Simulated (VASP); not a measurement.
# ScB2 (P6/mmm) in VASP: a series of runs, part 2 of 2

VASP 6.6.1.

## Step 4: Electric field gradients, PBEsol (9.88 Å³/atom)

This run uses another cell than the first one, of 9.88 Å³/atom.

The input, INCAR:

```
PREC = Accurate
ENCUT = 520
EDIFF = 1E-8
ISMEAR = -1
SIGMA = 0.03
LREAL = F
LASPH = T
NELM = 100
ALGO = Normal
ISIF = 2
LWAVE = F
LCHARG = F
GGA = PS
LEFG = T
NBANDS = 16
```

The input, KPOINTS:

```
Automatic mesh
0
Gamma
  12 12 9
```

The input, POSCAR:

```
ScB2
1.0
    3.1288584140      0.0000000000      0.0000000000
   -1.5644292070      2.7096708713      0.0000000000
    0.0000000000      0.0000000000      3.4963751271
Sc B
1 2
Direct
    0.0000000000      0.0000000000      0.0000000000
    0.3333333333      0.6666666667      0.5000000000
    0.6666666667      0.3333333333      0.5000000000
```

Potentials or basis: VASP PAW PBE potentials, release 64 (Sc_sv, B).

The run is started by

```console
cat potpaw_PBE.64/Sc_sv/POTCAR potpaw_PBE.64/B/POTCAR > POTCAR
mpirun -np 1 vasp_std > vasp.out
```

OUTCAR:

```text
PREC = Accurate
   ENCUT = 520
   EDIFF = 1E-8
   ISMEAR = -1
   LREAL = F
   LASPH = T
   NELM = 100
   ISIF = 2
   GGA = PS

 ion  position               nearest neighbor table
   1  0.000  0.000  0.000-   2 2.51   3 2.51   2 2.51   3 2.51   2 2.51   2 2.51   3 2.51   3 2.51
                             3 2.51   3 2.51   2 2.51   2 2.51
   2  0.333  0.667  0.500-   3 1.81   3 1.81   3 1.81   1 2.51   1 2.51   1 2.51   1 2.51   1 2.51
                             1 2.51
   3  0.667  0.333  0.500-   2 1.81   2 1.81   2 1.81   1 2.51   1 2.51   1 2.51   1 2.51   1 2.51
                             1 2.51

  LATTYP: Found a hexagonal cell.
 ALAT       =     3.1288584140
 C/A-ratio  =     1.1174603208

  Lattice vectors:

 A1 = (   3.1288584140,   0.0000000000,   0.0000000000)
 A2 = (  -1.5644292070,   2.7096708713,   0.0000000000)
 A3 = (   0.0000000000,   0.0000000000,   3.4963751271)

Analysis of symmetry for initial positions (statically):
[... 657 lines left out ...]
     0.000000000  0.000000000  3.496375127     0.000000000  0.000000000  0.286010500

 POSITION                                       TOTAL-FORCE (eV/Angst)
 -----------------------------------------------------------------------------------
      0.00000      0.00000      0.00000        -0.000000      0.000000     -0.000000
     -0.00000      1.80645      1.74819         0.000000     -0.000000     -0.000000
      1.56443      0.90322      1.74819        -0.000000      0.000000      0.000000
 -----------------------------------------------------------------------------------
    total drift:                               -0.000000      0.000000     -0.000000

  FREE ENERGIE OF THE ION-ELECTRON SYSTEM (eV)
  ---------------------------------------------------
  free  energy   TOTEN  =       -23.3484530531 eV

  energy  without entropy=      -23.3465662843  energy(sigma->0) =      -23.34750967

 Electric field gradients (V/A^2)
---------------------------------------------------------------------
 ion       V_xx      V_yy      V_zz      V_xy      V_xz      V_yz
---------------------------------------------------------------------
   1      -6.255    -6.256    12.512    -0.001     0.000     0.000
   2      -3.549    -3.549     7.098    -0.000     0.000    -0.000
   3      -3.549    -3.549     7.098    -0.000     0.000     0.000
---------------------------------------------------------------------

 Electric field gradients after diagonalization (V/A^2)
 (convention: |V_zz| > |V_xx| > |V_yy|)
----------------------------------------------------------------------
 ion       V_xx      V_yy      V_zz     asymmetry (V_yy - V_xx)/ V_zz
----------------------------------------------------------------------
   1      -6.257    -6.255    12.512       0.000
   2      -3.549    -3.549     7.098       0.000
   3      -3.549    -3.549     7.098       0.000
----------------------------------------------------------------------

           NMR quadrupolar parameters

 Cq : quadrupolar parameter    Cq=e*Q*V_zz/h
 eta: asymmetry parameters     (V_yy - V_xx)/ V_zz
 Q  : nuclear electric quadrupole moment in mb (millibarn)
----------------------------------------------------------------------
 ion       Cq(MHz)       eta       Q (mb)
----------------------------------------------------------------------
   1       0.030       0.000       1.000
   2       0.017       0.000       1.000
   3       0.017       0.000       1.000
----------------------------------------------------------------------
```

OSZICAR:

```text
N       E                     dE             d eps       ncg     rms          rms(c)
DAV:   1     0.100922434879E+03    0.10092E+03   -0.72525E+03  3088   0.107E+03
DAV:   2    -0.224473788223E+02   -0.12337E+03   -0.11756E+03  3128   0.317E+02
DAV:   3    -0.267828043359E+02   -0.43354E+01   -0.42298E+01  4512   0.624E+01
DAV:   4    -0.268473067751E+02   -0.64502E-01   -0.64475E-01  3680   0.672E+00
DAV:   5    -0.268486081600E+02   -0.13014E-02   -0.13011E-02  4488   0.892E-01    0.124E+01
DAV:   6    -0.234514422478E+02    0.33972E+01   -0.66201E+00  4840   0.301E+01    0.462E+00
DAV:   7    -0.233664198987E+02    0.85022E-01   -0.55687E-01  4632   0.602E+00    0.229E+00
DAV:   8    -0.233687026022E+02   -0.22827E-02   -0.15597E-01  4624   0.570E+00    0.960E-01
DAV:   9    -0.233505503166E+02    0.18152E-01   -0.82675E-02  4664   0.412E+00    0.277E-01
DAV:  10    -0.233484833597E+02    0.20670E-02   -0.63465E-03  4672   0.115E+00    0.740E-02
DAV:  11    -0.233484546769E+02    0.28683E-04   -0.21608E-04  4424   0.194E-01    0.107E-02
DAV:  12    -0.233484530916E+02    0.15853E-05   -0.85832E-06  4824   0.258E-02    0.488E-03
DAV:  13    -0.233484530492E+02    0.42450E-07   -0.32144E-07  3392   0.479E-03    0.111E-03
DAV:  14    -0.233484530531E+02   -0.39252E-08   -0.28910E-08  4080   0.172E-03
   1 F= -.23348453E+02 E0= -.23347510E+02  d E =-.188677E-02
```

It took 68 s on 1 thread of Intel Xeon 8259CL, shared host; peak memory 0.17 GiB.

Results:

```yaml
Free_energy: -23.3485 eV
Pressure: -0.5 GPa
Band_gap_on_the_k_mesh: zero (an odd number of electrons rules out a gap without spin polarisation)
Largest_electric_field_gradient_by_atom: Sc +12.5; B +7.1 V/Å²
```

Electric field gradients, principal values (V/Å²):
```tsv
atom	least	middle	greatest (by size)
1 Sc	-6.255	-6.257	12.512
2 B	-3.549	-3.549	7.098
3 B	-3.549	-3.549	7.098
```

Caveat: without QUAD_EFG the Cq values of the log hold for a quadrupole moment of 1 mb, not for the nuclei; the PAW data sets were made with another functional, which shifts forces and pressure a little.

## Step 5: Electric field gradients, PBEsol

This run uses another cell than the first one, of 10.08 Å³/atom.

The input, INCAR:

```
PREC = Accurate ; ENCUT = 520
EDIFF = 1E-8 ; ISMEAR = -1
SIGMA = 0.03 ; LREAL = F
LASPH = T ; NELM = 80
ALGO = Normal ; ISIF = 2
LWAVE = F ; LCHARG = F
GGA = PS ; LEFG = T
NBANDS = 16
```

KPOINTS is that of step 4.

The input, POSCAR:

```
ScB2
1.0
    3.1499999905      0.0000000000      0.0000000000
   -1.5749999953      2.7279800137      0.0000000000
    0.0000000000      0.0000000000      3.5200000000
Sc B
1 2
Direct
    0.0000000000      0.0000000000      0.0000000000
    0.3333333333      0.6666666667      0.5000000000
    0.6666666667      0.3333333333      0.5000000000
```

Potentials or basis: VASP PAW PBE potentials, release 64 (Sc_sv, B).

The run is started by

```console
cat potpaw_PBE.64/Sc_sv/POTCAR potpaw_PBE.64/B/POTCAR > POTCAR
mpirun -np 1 vasp_std > vasp.out
```

OUTCAR:

```text
PREC = Accurate
   ENCUT = 520
   EDIFF = 1E-8
   ISMEAR = -1
   LREAL = F
   LASPH = T
   NELM = 80
   ISIF = 2
   GGA = PS

 ion  position               nearest neighbor table
   1  0.000  0.000  0.000-   2 2.53   3 2.53   2 2.53   3 2.53   3 2.53   3 2.53   2 2.53   2 2.53
                             3 2.53   3 2.53   2 2.53   2 2.53
   2  0.333  0.667  0.500-   3 1.82   3 1.82   3 1.82   1 2.53   1 2.53   1 2.53   1 2.53   1 2.53
                             1 2.53
   3  0.667  0.333  0.500-   2 1.82   2 1.82   2 1.82   1 2.53   1 2.53   1 2.53   1 2.53   1 2.53
                             1 2.53

  LATTYP: Found a hexagonal cell.
 ALAT       =     3.1499999905
 C/A-ratio  =     1.1174603208

  Lattice vectors:

 A1 = (   3.1499999905,   0.0000000000,   0.0000000000)
 A2 = (  -1.5749999953,   2.7279800137,   0.0000000000)
 A3 = (   0.0000000000,   0.0000000000,   3.5200000000)

Analysis of symmetry for initial positions (statically):
[... 657 lines left out ...]
     0.000000000  0.000000000  3.520000000     0.000000000  0.000000000  0.284090909

 POSITION                                       TOTAL-FORCE (eV/Angst)
 -----------------------------------------------------------------------------------
      0.00000      0.00000      0.00000        -0.000000      0.000000      0.000000
     -0.00000      1.81865      1.76000         0.000000      0.000000      0.000000
      1.57500      0.90933      1.76000        -0.000000     -0.000000      0.000000
 -----------------------------------------------------------------------------------
    total drift:                               -0.000000      0.000000     -0.000000

  FREE ENERGIE OF THE ION-ELECTRON SYSTEM (eV)
  ---------------------------------------------------
  free  energy   TOTEN  =       -23.3396241617 eV

  energy  without entropy=      -23.3376999379  energy(sigma->0) =      -23.33866205

 Electric field gradients (V/A^2)
---------------------------------------------------------------------
 ion       V_xx      V_yy      V_zz      V_xy      V_xz      V_yz
---------------------------------------------------------------------
   1      -6.202    -6.203    12.405    -0.001    -0.000     0.000
   2      -3.513    -3.513     7.026    -0.000     0.000    -0.000
   3      -3.513    -3.513     7.026    -0.000     0.000     0.000
---------------------------------------------------------------------

 Electric field gradients after diagonalization (V/A^2)
 (convention: |V_zz| > |V_xx| > |V_yy|)
----------------------------------------------------------------------
 ion       V_xx      V_yy      V_zz     asymmetry (V_yy - V_xx)/ V_zz
----------------------------------------------------------------------
   1      -6.204    -6.202    12.405       0.000
   2      -3.513    -3.513     7.026       0.000
   3      -3.513    -3.513     7.026       0.000
----------------------------------------------------------------------

           NMR quadrupolar parameters

 Cq : quadrupolar parameter    Cq=e*Q*V_zz/h
 eta: asymmetry parameters     (V_yy - V_xx)/ V_zz
 Q  : nuclear electric quadrupole moment in mb (millibarn)
----------------------------------------------------------------------
 ion       Cq(MHz)       eta       Q (mb)
----------------------------------------------------------------------
   1       0.030       0.000       1.000
   2       0.017       0.000       1.000
   3       0.017       0.000       1.000
----------------------------------------------------------------------
```

stdout:

```text
POSCAR found type information on POSCAR ScB
 POSCAR found :  2 types and       3 ions
 scaLAPACK will be used
 -----------------------------------------------------------------------------
|                                                                             |
|                                                                             |
|     You enforced a specific xc type in the INCAR file but a different       |
|     I HOPE YOU KNOW WHAT YOU ARE DOING!                                     |
|                                                                             |
 -----------------------------------------------------------------------------

 LDA part: xc-table for (Slater+PW92), standard interpolation
 POSCAR, INCAR and KPOINTS ok, starting setup
 FFT: planning ... GRIDC
 FFT: planning ... GRID_SOFT
 FFT: planning ... GRID
 WAVECAR not read
 entering main loop
ion   1

ion   2

ion   3
```

It took 88 s on 1 thread of Intel Xeon 8259CL, shared host; peak memory 0.18 GiB.

Results:

| Property | Result |
| --- | --- |
| Free energy | -23.3396 eV |
| Pressure | -4.4 GPa |
| Band gap on the k mesh | zero (an odd number of electrons rules out a gap without spin polarisation) |
| Largest electric field gradient by atom | Sc +12.4; B +7.0 V/Å² |

Stress tensor (GPa, compression positive):
```
-4.42  0.00  0.00
 0.00 -4.42  0.00
 0.00  0.00 -4.24
```

Electric field gradients, principal values (V/Å²):
```tsv
atom	least	middle	greatest (by size)
1 Sc	-6.202	-6.204	12.405
2 B	-3.513	-3.513	7.026
3 B	-3.513	-3.513	7.026
```

Caveat: the cell stands under tension; without QUAD_EFG the Cq values of the log hold for a quadrupole moment of 1 mb, not for the nuclei; the PAW data sets were made with another functional, which shifts forces and pressure a little.

## Step 6: Overview

| cell | gap on the mesh (eV) | pressure (GPa) |
| --- | --- | --- |
| a = 3.086, b = 3.086, c = 3.448 Å, angles 90.0, 90.0, 120.0°, 3 atoms | none | 8.5 |
| a = 3.129, b = 3.129, c = 3.496 Å, angles 90.0, 90.0, 120.0°, 3 atoms | none | -0.5 |
| a = 3.150, b = 3.150, c = 3.520 Å, angles 90.0, 90.0, 120.0°, 3 atoms | none | -4.4 |

Alike in all rows: task electric field gradients; level PBEsol; potentials or basis VASP PAW PBE potentials, release 64 (Sc_sv, B); no spin polarisation; k mesh 12 × 12 × 9; cutoff (eV) 520; smearing fermi-dirac 0.03 eV.

Caveats: the PAW data sets were made with another functional, which shifts forces and pressure a little; the cell stands under pressure (at least some runs); the cell stands under tension (at least some runs).

Total energies depend on the potentials used, so only differences within one code and one set of settings carry meaning.
